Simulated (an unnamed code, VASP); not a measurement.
# MoSe2: VASP beside the unnamed code, part 2 of 2

One calculation is typed for both programs; each brings its own data sets and cutoff. How far apart do they land?

VASP 6.6.1 and the unnamed code.

So far: Set-up; the unnamed code: band structure, LDA; VASP: band structure, LDA.

The database entry behind the starting cell has ideal inner coordinates that were not refined, so it need not match the best structure at ambient conditions.

### 3. VASP: band structure, LDA (continued)

Level of this step: LDA, no spin polarisation; plane waves and PAW (Mo_sv_GW, Se_GW) (VASP).

Numbers of over 12 decimals in the logs are rounded to 6 here.

OUTCAR, selected parts (step 3):

```text
ion  position               nearest neighbor table
   1  0.667  0.333  0.750-   4 2.52   6 2.52   4 2.52   6 2.52   4 2.52   6 2.52
   2  0.333  0.667  0.250-   3 2.52   5 2.52   3 2.52   5 2.52   3 2.52   5 2.52
   3  0.667  0.333  0.378-   2 2.52   2 2.52   2 2.52
   4  0.333  0.667  0.878-   1 2.52   1 2.52   1 2.52
   5  0.667  0.333  0.122-   2 2.52   2 2.52   2 2.52
   6  0.333  0.667  0.622-   1 2.52   1 2.52   1 2.52

  LATTYP: Found a hexagonal cell.
 ALAT       =     3.2880000000
 C/A-ratio  =     3.9233576642

 Subroutine GETGRP returns: Found 24 space group operations
 (whereof 12 operations were pure point group operations)

The static configuration has the point symmetry D_3d.
 The point group associated with its full space group is D_6h.

 Found     14 irreducible k-points:

   k-points           NKPTS =     14   k-points in BZ     NKDIM =     14   number of bands    NBANDS=     32

   dimension x,y,z NGX =    24 NGY =   24 NGZ =   84
   dimension x,y,z NGXF=    48 NGYF=   48 NGZF=  168

   ENCUT  =  370.0 eV  27.19 Ry    5.21 a.u.   5.16  5.16 20.23*2*pi/ulx,y,z

   NELECT =      52.0000    total number of electrons

 k-points in reciprocal lattice and weights: Automatic mesh
   0.00000000  0.00000000  0.00000000       0.014
   0.16666667  0.00000000  0.00000000       0.083
   0.33333333  0.00000000  0.00000000       0.083
   0.50000000 -0.00000000  0.00000000       0.042
   0.16666667  0.16666667  0.00000000       0.083
   0.33333333  0.16666667  0.00000000       0.167
   0.33333333  0.33333333  0.00000000       0.028
   0.00000000  0.00000000  0.50000000       0.014
   0.16666667  0.00000000  0.50000000       0.083
[...]
0.33333333  0.16666667  0.50000000       0.167
   0.33333333  0.33333333  0.50000000       0.028

 average (electrostatic) potential at core
       1 -99.2177       2 -99.2177       3 -58.1759       4 -58.1759       5 -58.1759
       6 -58.1759

 E-fermi :   6.5257

 k-point     1 :       0.0000    0.0000    0.0000
  band No.  band energies     occupation
    ...
     22       4.7979      2.00000
     23       4.7979      2.00000
     24       5.2713      2.00000
     25       5.6182      2.00000
     26       6.4087      2.00000
     27       8.8497      0.00000
     28       8.8509      0.00000
     29       8.9140      0.00000
     30       8.9229      0.00000
     31       9.0735      0.00000
    ...

 k-point     2 :       0.1667    0.0000    0.0000
  band No.  band energies     occupation
    ...
     22       4.2687      2.00000
     23       4.6974      2.00000
     24       5.2905      2.00000
     25       5.6208      2.00000
     26       5.7481      2.00000
     27       7.9449      0.00000
     28       8.2614      0.00000
     29       8.5218      0.00000
     30       8.5420      0.00000
     31       8.6485      0.00000
    ...

 k-point     3 :       0.3333    0.0000    0.0000
  band No.  band energies     occupation
    ...
     22       4.6474      2.00000
     23       4.8041      2.00000
     24       4.8483      2.00000
     25       4.9859      2.00000
     26       5.0494      2.00000
     27       7.6440      0.00000
     28       7.9246      0.00000
     29       8.1078      0.00000
     30       8.4157      0.00000
     31       8.6422      0.00000
    ...

  Total       -2.3291934     -2.3291934     -1.0397941      0.0000000      0.0000000      0.0000000
  in kB      -30.8981288    -30.8981288    -13.7934844      0.0000000      0.0000000      0.0000000
  external PRESSURE =     -25.1965806 kB  Pullay stress =       0.0000000 kB

  energy-cutoff  :      370.00
  volume of cell :      120.78
      direct lattice vectors                 reciprocal lattice vectors
     3.288000000  0.000000000  0.000000000     0.304136253  0.175593148  0.000000000
    -1.644000000  2.847491528  0.000000000     0.000000000  0.351186295  0.000000000
     0.000000000  0.000000000 12.900000000     0.000000000  0.000000000  0.077519380

 POSITION                                       TOTAL-FORCE (eV/Angst)
 -----------------------------------------------------------------------------------
      1.64400      0.94916      9.67500        -0.000000      0.000000     -0.000000
     -0.00000      1.89833      3.22500         0.000000     -0.000000     -0.000000
      1.64400      0.94916      4.87596         0.000000      0.000000     -0.040639
     -0.00000      1.89833     11.32596         0.000000     -0.000000     -0.040639
      1.64400      0.94916      1.57404        -0.000000      0.000000      0.040639
     -0.00000      1.89833      8.02404         0.000000      0.000000      0.040639
 -----------------------------------------------------------------------------------
    total drift:                               -0.000000      0.000000     -0.000000

  FREE ENERGIE OF THE ION-ELECTRON SYSTEM (eV)
  ---------------------------------------------------
  free  energy   TOTEN  =       -46.9011919726 eV

  energy  without entropy=      -46.9011919726  energy(sigma->0) =      -46.90119197

 total charge
# of ion       s       p       d       f       tot
--------------------------------------------------
    1        2.097   6.024   3.099   0.022  11.241
    2        2.097   6.024   3.099   0.022  11.241
    3        1.473   2.293   0.066   0.000   3.833
    4        1.473   2.293   0.066   0.000   3.833
    5        1.473   2.293   0.066   0.000   3.833
    6        1.473   2.293   0.066   0.000   3.833
--------------------------------------------------
tot         10.088  21.219   6.464   0.043  37.813

[... 3 further parts left out ...]
```

This run has no spin polarisation, although Mo can carry a moment.

### 4. Comparison

Known differences besides the PAW data sets themselves: the two LDA forms differ slightly; the data sets hold 92 valence electrons in the unnamed code (default PAW (the set named soft_2) files) and 52 in VASP; the cutoff is 420 eV in the unnamed code and 370 eV in VASP; the unnamed code makes its cores anew for this functional, VASP keeps those of its LDA data sets. Total energies have different zeros and are not compared.

Both answers:

```
                     quantity  unnamed  VASP  difference
gap over the path points (eV)   0.773  0.763      +0.010
```

Levels at points of the path, from each program's valence-band top (eV; 4 filled, then empty):

```
k (reciprocal lattice)                                 unnamed                                    VASP
     0.000 0.000 0.000   -1.60 -1.12 -0.79 0.00 2.45 2.45 2.51   -1.61 -1.14 -0.79 0.00 2.44 2.45 2.51
     0.136 0.000 0.000  -1.63 -1.09 -0.67 -0.45 1.81 1.95 2.17  -1.64 -1.10 -0.66 -0.45 1.81 1.95 2.17
     0.318 0.000 0.000  -1.61 -1.57 -1.49 -1.35 1.20 1.55 1.75  -1.62 -1.58 -1.50 -1.36 1.19 1.54 1.74
     0.500 0.000 0.000  -1.23 -1.23 -1.12 -0.98 1.48 1.53 1.76  -1.23 -1.23 -1.13 -0.99 1.47 1.52 1.76
     0.470 0.061 0.000  -1.70 -1.49 -0.98 -0.81 1.51 1.54 1.77  -1.71 -1.49 -0.99 -0.81 1.50 1.53 1.76
     0.409 0.182 0.000  -2.52 -2.07 -0.80 -0.59 1.33 1.45 2.12  -2.52 -2.07 -0.82 -0.60 1.32 1.44 2.11
     0.348 0.303 0.000  -2.46 -2.32 -0.58 -0.38 1.07 1.09 1.63  -2.46 -2.32 -0.59 -0.39 1.06 1.08 1.62
     0.303 0.303 0.000  -2.49 -2.22 -0.64 -0.44 1.11 1.19 1.66  -2.49 -2.22 -0.66 -0.46 1.10 1.18 1.65
     0.182 0.182 0.000  -1.51 -1.46 -1.18 -1.14 0.77 1.64 1.67  -1.51 -1.46 -1.19 -1.15 0.76 1.64 1.66
     0.061 0.061 0.000  -1.55 -1.10 -0.60 -0.27 2.07 2.11 2.17  -1.56 -1.11 -0.59 -0.27 2.07 2.11 2.16
```

At this near-relaxed geometry the largest component of a force difference is 61 meV/Å. Among the levels compared (up to four filled and three empty ones at each point), filled levels agree within 14 meV and empty ones within 10 meV.

### 5. Further runs

The difference is large enough to ask for its cause, so further runs change the set-up of one program at a time, as the table lists.

```
                                                           run  r.m.s. force difference (meV/Å)
                                                      as above                               29
cores kept as stored, as VASP does, whose cores stay as stored                               22
                            unnamed's all-electron LAPW method                               27
                      unnamed's larger PAW set (cutoff 640 eV)                               27
                   norm-conserving potentials (cutoff 1170 eV)                               18
```

Wall times of the further runs, in the table's order: the unnamed code 3.1 s, the unnamed code 30 s, the unnamed code 5.6 s and the unnamed code 10 s, on 4 threads of Arm Neoverse V1, shared host.

### 6. Summary of results

| Property | Result |
| --- | --- |
| r.m.s. force difference (band structure, LDA) | 29 meV/Å |

**Reading.** The r.m.s. force difference is 29 meV/Å (band structure, LDA), beyond the 12 meV/Å picked in this series as the mark of a large difference. For band structure, LDA: norm-conserving potentials (cutoff 1170 eV) cuts the r.m.s. force difference from 29 to 18 meV/Å; whether that points to the cause isn't shown, since only the unnamed code's side was varied. The all-electron run, which needs no data set, lies 27 meV/Å from VASP, against 29 for the unnamed code's PAW result. 1 further run on this material is not shown. Differences of this kind measure data sets and numerical settings, not the functional's error against experiment.

[Lines on the potential files, build, host, timing and source positions are cut from VASP's logs without a mark.]

[Logs are printed without paths, hosts, clocks, repeated set-up lines and the standing remarks that a program may print on its own settings, such as how far it seeks lower states.]

[Hosts, paths, dates, database ids (printed as entryN), source tags and the programs' standing remarks are cut or masked in the printed files.]
